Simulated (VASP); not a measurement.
# SnH8N2Cl6 (Panichiite) (Fm-3m) in VASP: further runs

The runs below take SnH8N2Cl6 (Panichiite) through electric field gradients, with PBE, r2SCAN.

All numbers are computed with VASP 6.6.1; they aren't measurements. Logs are shortened: lines on timing, memory, paths and dates and some standing lists are left out, and cuts for length are marked.

## 1. The crystal as given

It takes space group Fm-3m (No. 225, cubic). The conventional cell has a = 10.064 Å, b = 10.064 Å, c = 10.064 Å, α = 90.00°, β = 90.00°, γ = 90.00°. Around Sn (site symmetry m-3m) lie 6 Cl at 2.43 Å. Around H (site symmetry 3m) lie 1 N at 0.99 Å. Around N (site symmetry -43m) lie 4 H at 0.99 Å. Cl (site symmetry 4mm) has 1 Sn at 2.43 Å as nearest neighbours.

## 2. Electric field gradients, PBE

File INCAR:

```
SYSTEM = SnH8N2Cl6
PREC = Accurate ; ENCUT = 520
EDIFF = 1E-8 ; ISMEAR = -1
SIGMA = 0.02 ; LREAL = Auto
LASPH = .True. ; NELM = 80
ALGO = Fast ; ISIF = 2
LWAVE = .False. ; LCHARG = .False.
GGA = PE ; LEFG = .True.
NBANDS = 51
```

File KPOINTS:

```
regular mesh
0
Gamma
  5 5 5
  0 0 0
```

File POSCAR:

```
SnH8N2Cl6
1.0
    0.0000000000      5.0320000000      5.0320000000
    5.0320000000      0.0000000000      5.0320000000
    5.0320000000      5.0320000000      0.0000000000
Sn H N Cl
1 8 2 6
Direct
    0.0000000000      0.0000000000      0.0000000000
    0.3070000000      0.3070000000      0.3070000000
    0.9210000000      0.6930000000      0.6930000000
    0.3070000000      0.3070000000      0.0790000000
    0.6930000000      0.9210000000      0.6930000000
    0.0790000000      0.3070000000      0.3070000000
    0.6930000000      0.6930000000      0.6930000000
    0.3070000000      0.0790000000      0.3070000000
    0.6930000000      0.6930000000      0.9210000000
    0.2500000000      0.2500000000      0.2500000000
    0.7500000000      0.7500000000      0.7500000000
    0.2413100000      0.7586900000      0.2413100000
    0.2413100000      0.7586900000      0.7586900000
    0.7586900000      0.2413100000      0.7586900000
    0.7586900000      0.2413100000      0.2413100000
    0.2413100000      0.2413100000      0.7586900000
    0.7586900000      0.7586900000      0.2413100000
```

Potentials or basis: VASP PAW PBE potentials, release 64 (Sn_d, H, N, Cl).

The run is started by

```console
> cat potpaw_PBE.64/Sn_d/POTCAR potpaw_PBE.64/H/POTCAR potpaw_PBE.64/N/POTCAR potpaw_PBE.64/Cl/POTCAR > POTCAR
> mpirun -np 1 vasp_std > vasp.out
```

OUTCAR:

```text
SYSTEM = SnH8N2Cl6
   PREC = Accurate
   ENCUT = 520
   EDIFF = 1E-8
   ISMEAR = -1
   LREAL = Auto
   LASPH = .True.
   NELM = 80
   ISIF = 2
   GGA = PE

 ion  position               nearest neighbor table
   1  0.000  0.000  0.000-  12 2.43  13 2.43  14 2.43  15 2.43  16 2.43  17 2.43
   2  0.307  0.307  0.307-  10 0.99
   3  0.921  0.693  0.693-  11 0.99
   4  0.307  0.307  0.079-  10 0.99
   5  0.693  0.921  0.693-  11 0.99
   6  0.079  0.307  0.307-  10 0.99
   7  0.693  0.693  0.693-  11 0.99
   8  0.307  0.079  0.307-  10 0.99
   9  0.693  0.693  0.921-  11 0.99
  10  0.250  0.250  0.250-   4 0.99   6 0.99   8 0.99   2 0.99
  11  0.750  0.750  0.750-   3 0.99   5 0.99   9 0.99   7 0.99
  12  0.241  0.759  0.241-   1 2.43
  13  0.241  0.759  0.759-   1 2.43
  14  0.759  0.241  0.759-   1 2.43
  15  0.759  0.241  0.241-   1 2.43
  16  0.241  0.241  0.759-   1 2.43
  17  0.759  0.759  0.241-   1 2.43

  LATTYP: Found a face centered cubic cell.
 ALAT       =    10.0640000000

  Lattice vectors:

 A1 = (   0.0000000000,   5.0320000000,   5.0320000000)
 A2 = (   5.0320000000,   0.0000000000,   5.0320000000)
 A3 = (   5.0320000000,   5.0320000000,   0.0000000000)

Analysis of symmetry for initial positions (statically):
=====================================================================
 Subroutine PRICEL returns:
 Original cell was already a primitive cell.

 Routine SETGRP: Setting up the symmetry group for a
 face centered cubic supercell.

 Subroutine GETGRP returns: Found 48 space group operations
 (whereof 48 operations were pure point group operations)
 out of a pool of 48 trial point group operations.

The static configuration has the point symmetry O_h .

Analysis of symmetry for dynamics (positions and initial velocities):
=====================================================================
 Subroutine PRICEL returns:
 Original cell was already a primitive cell.

 Routine SETGRP: Setting up the symmetry group for a
 face centered cubic supercell.

 Subroutine GETGRP returns: Found 48 space group operations
 (whereof 48 operations were pure point group operations)
 out of a pool of 48 trial point group operations.

The dynamic configuration has the point symmetry O_h .

 Subroutine INISYM returns: Found 48 space group operations
 (whereof 48 operations are pure point group operations),
 and found     1 'primitive' translations

----------------------------------------------------------------------------------------

                                     Primitive cell

  volume of cell :     254.8308

  direct lattice vectors                    reciprocal lattice vectors
     0.000000000  5.032000000  5.032000000    -0.099364070  0.099364070  0.099364070
     5.032000000  0.000000000  5.032000000     0.099364070 -0.099364070  0.099364070
     5.032000000  5.032000000  0.000000000     0.099364070  0.099364070 -0.099364070

  length of vectors
     7.116322646  7.116322646  7.116322646     0.172103618  0.172103618  0.172103618

  position of ions in fractional coordinates (direct lattice)
     0.000000000  0.000000000  0.000000000
     0.307000000  0.307000000  0.307000000
     0.921000000  0.693000000  0.693000000
     0.307000000  0.307000000  0.079000000
     0.693000000  0.921000000  0.693000000
     0.079000000  0.307000000  0.307000000
[... 9 lines left out ...]
     0.241310000  0.241310000  0.758690000
     0.758690000  0.758690000  0.241310000

  ion indices of the primitive-cell ions
   primitive index   ion index
                 1           1
                 2           2
                 3           3
                 4           4
                 5           5
[... 70 lines left out ...]
   LREAL  =      T    real-space projection
   EDIFFG = 0.1E-06   stopping-criterion for IOM
   NSW    =      0    number of steps for IOM
   IBRION =     -1    ionic relax: 0-MD 1-quasi-New 2-CG
   NFREE  =      0    steps in history (QN), initial steepest desc. (CG)
   ISIF   =      2    stress and relaxation
   ISYM   =      2    0-nonsym 1-usesym 2-fastsym
   POTIM  = 0.5000    time-step for ionic-motion
   TEBEG  =    0.0;   TEEND  =   0.0 temperature during run
   PSTRESS=    0.0 pullay stress
   NELECT =      74.0000    total number of electrons
   NUPDOWN=      -1.0000    fix difference up-down
   EMIN   =  10.00;   EMAX   =-10.00  energy-range for DOS
   EFERMI =   0.00;   METHOD = LEGACY
   ISMEAR =    -1;   SIGMA  =   0.02  broadening in eV -4-tet -1-fermi 0-gaus
   EFERMI_NEDOS =   21; number of points for ismear=-14 and -15
   IALGO  =     68    algorithm
   IMIX   =      4    mixing-type and parameters
     AMIX     =   0.40;   BMIX     =  1.00
     AMIX_MAG =   1.60;   BMIX_MAG =  1.00
  volume/ion in A,a.u.               =      14.99       101.16
  Fermi-wavevector in a.u.,A,eV,Ry     =   1.084097  2.048646 15.990466  1.175266
  Thomas-Fermi vector in A             =   2.220179
   LORBIT       =      0    0 simple, 1 ext, 2 COOP (PROOUT), +10 PAW based schemes
   GGA     = PE    functional components
   LHFCALC =     F    Hartree Fock is set to
   AEXX    =    0.0000 exact exchange contribution
   IVDW    =     0    specifies the selected vdW correction
   LEPSILON=     F    determine dielectric tensor
   LRPA    =     F    only Hartree local field effects (RPA)
 non-spin polarized calculation
 RMM-DIIS sequential band-by-band and
  energy-cutoff  :      520.00
  volume of cell :      254.83
 maximum number of plane-waves:      6895
 NGX is ok and might be reduce to    54
   NGX = 27   NGY = 27   NGZ = 27

 number of electron      74.0000008 magnetization

 Free energy of the ion-electron system (eV)
  ---------------------------------------------------
  ext. energy  EPLUGINS =         0.00000000
  ---------------------------------------------------
  free energy    TOTEN  =       -70.73994320 eV

  energy without entropy =      -70.73994320  energy(sigma->0) =      -70.73994320

 E-fermi :   0.5771     XC(G=0):  -8.2139

 val. band max:        0.1353525659   @ k =   0.0000   0.0000   0.0000
 cond. band min:       2.7559266859   @ k =   0.0000   0.0000   0.0000
 fundamental gap:      2.6205741200
 Fermi energy:         0.5770984949

 k-point     1 :       0.0000    0.0000    0.0000
  band No.  band energies     occupation
      1     -20.2741      2.00000
      2     -20.2741      2.00000
      3     -20.0957      2.00000
      4     -20.0957      2.00000
      5     -20.0957      2.00000
      6     -18.5797      2.00000
[... 509 lines left out ...]
     48       9.1999      0.00000
     49       9.3746      0.00000
 [bands above 49 left out]

------------------------ aborting loop because EDIFF is reached ----------------------------------------

  FORCE on cell =-STRESS in cart. coord.  units (eV):
  Direction    XX          YY          ZZ          XY          YZ          ZX
  --------------------------------------------------------------------------------------
  -------------------------------------------------------------------------------------
  Total        7.5794322      7.5794322      7.5794322     -0.0000000     -0.0000000      0.0000000
  in kB       47.6535609     47.6535609     47.6535609     -0.0000000     -0.0000000      0.0000000
  external PRESSURE =      47.6535609 kB  Pullay stress =       0.0000000 kB

 VOLUME and BASIS-vectors are now :
 -----------------------------------------------------------------------------
  energy-cutoff  :      520.00
  volume of cell :      254.83
      direct lattice vectors                 reciprocal lattice vectors
     0.000000000  5.032000000  5.032000000    -0.099364070  0.099364070  0.099364070
     5.032000000  0.000000000  5.032000000     0.099364070 -0.099364070  0.099364070
     5.032000000  5.032000000  0.000000000     0.099364070  0.099364070 -0.099364070

 POSITION                                       TOTAL-FORCE (eV/Angst)
 -----------------------------------------------------------------------------------
      0.00000      0.00000      0.00000        -0.000000      0.000000     -0.000000
      3.08965      3.08965      3.08965         0.987577      0.987577      0.987577
      6.97435      8.12165      8.12165        -0.987577      0.987577      0.987577
      1.94235      1.94235      3.08965        -0.987577     -0.987577      0.987577
      8.12165      6.97435      8.12165         0.987577     -0.987577      0.987577
      3.08965      1.94235      1.94235         0.987577     -0.987577     -0.987577
[... 9 lines left out ...]
      5.03200      5.03200      2.42854        -0.000000      0.000000      0.441877
      5.03200      5.03200      7.63546        -0.000000      0.000000     -0.441877
 -----------------------------------------------------------------------------------
    total drift:                                0.000000      0.000000      0.000000

  FREE ENERGIE OF THE ION-ELECTRON SYSTEM (eV)
  ---------------------------------------------------
  free  energy   TOTEN  =       -70.7399431996 eV

  energy  without entropy=      -70.7399431995  energy(sigma->0) =      -70.73994320

 Electric field gradients (V/A^2)
---------------------------------------------------------------------
 ion       V_xx      V_yy      V_zz      V_xy      V_xz      V_yz
---------------------------------------------------------------------
   1      -0.000    -0.000    -0.000     0.003     0.003     0.003
   2       0.000    -0.000     0.000    19.576    19.576    19.576
   3      -0.000     0.000     0.000   -19.576   -19.576    19.575
   4       0.000     0.000    -0.000    19.575   -19.576   -19.576
   5       0.000    -0.000     0.000   -19.576    19.575   -19.576
   6      -0.000     0.000     0.000   -19.576   -19.576    19.575
[... 9 lines left out ...]
  16     -79.268   -79.268   158.536    -0.000    -0.000    -0.000
  17     -79.268   -79.268   158.536    -0.000    -0.000    -0.000
---------------------------------------------------------------------

 Electric field gradients after diagonalization (V/A^2)
 (convention: |V_zz| > |V_xx| > |V_yy|)
----------------------------------------------------------------------
 ion       V_xx      V_yy      V_zz     asymmetry (V_yy - V_xx)/ V_zz
----------------------------------------------------------------------
   1      -0.003    -0.003     0.006       0.000
   2     -19.576   -19.576    39.151       0.000
   3     -19.576   -19.574    39.150       0.000
   4     -19.576   -19.574    39.150       0.000
   5     -19.576   -19.574    39.150       0.000
   6     -19.576   -19.574    39.150       0.000
[... 9 lines left out ...]
  16     -79.268   -79.268   158.536       0.000
  17     -79.268   -79.268   158.536       0.000
----------------------------------------------------------------------

           NMR quadrupolar parameters

 Cq : quadrupolar parameter    Cq=e*Q*V_zz/h
 eta: asymmetry parameters     (V_yy - V_xx)/ V_zz
 Q  : nuclear electric quadrupole moment in mb (millibarn)
----------------------------------------------------------------------
 ion       Cq(MHz)       eta       Q (mb)
----------------------------------------------------------------------
   1       0.000       0.000       1.000
   2       0.095       0.000       1.000
   3       0.095       0.000       1.000
   4       0.095       0.000       1.000
   5       0.095       0.000       1.000
   6       0.095       0.000       1.000
[... 9 lines left out ...]
  16       0.383       0.000       1.000
  17       0.383       0.000       1.000
----------------------------------------------------------------------
```

Run time: 8.8 min. Hardware: 1 thread of AMD EPYC 7R43 (Zen 3), shared host; peak memory 0.4 GiB.

What came out:

```yaml
Free_energy: -70.7399 eV
Pressure: 4.8 GPa
Largest_force: 1.711 eV/Å
Band_gap_on_the_k_mesh: 2.62 eV, direct
```

Forces in eV/Å, atoms in the order of the input:
```
Sn   0.000  0.000  0.000
H    0.988  0.988  0.988
H   -0.988  0.988  0.988
H   -0.988 -0.988  0.988
H    0.988 -0.988  0.988
H    0.988 -0.988 -0.988
H   -0.988 -0.988 -0.988
H   -0.988  0.988 -0.988
H    0.988  0.988 -0.988
N    0.000  0.000  0.000
N    0.000  0.000  0.000
Cl   0.000  0.442  0.000
Cl  -0.442  0.000  0.000
Cl   0.000 -0.442  0.000
Cl   0.442  0.000  0.000
Cl   0.000  0.000  0.442
Cl   0.000  0.000 -0.442
```

Electric field gradients, principal values (V/Å²):
```tsv
atom	Vxx	Vyy	Vzz
1 Sn	-0.003	-0.003	0.006
2 H	-19.576	-19.576	39.151
3 H	-19.574	-19.576	39.150
4 H	-19.574	-19.576	39.150
5 H	-19.574	-19.576	39.150
6 H	-19.574	-19.576	39.150
7 H	-19.576	-19.576	39.151
8 H	-19.574	-19.576	39.150
9 H	-19.574	-19.576	39.150
10 N	-0.001	-0.001	0.003
11 N	-0.001	-0.001	0.003
12 Cl	-79.268	-79.268	158.536
13 Cl	-79.268	-79.268	158.536
14 Cl	-79.268	-79.268	158.536
15 Cl	-79.268	-79.268	158.536
16 Cl	-79.268	-79.268	158.536
17 Cl	-79.268	-79.268	158.536
```

Caveat: spin-orbit coupling is left out, which moves the levels of the heavy elements; an odd mesh through Γ misses points on the zone boundary, where band edges often lie; forces of over 1 eV/Å show positions far from the minimum, so gaps and moduli don't describe the material at rest.

(Part 1 of 2 ends here.)
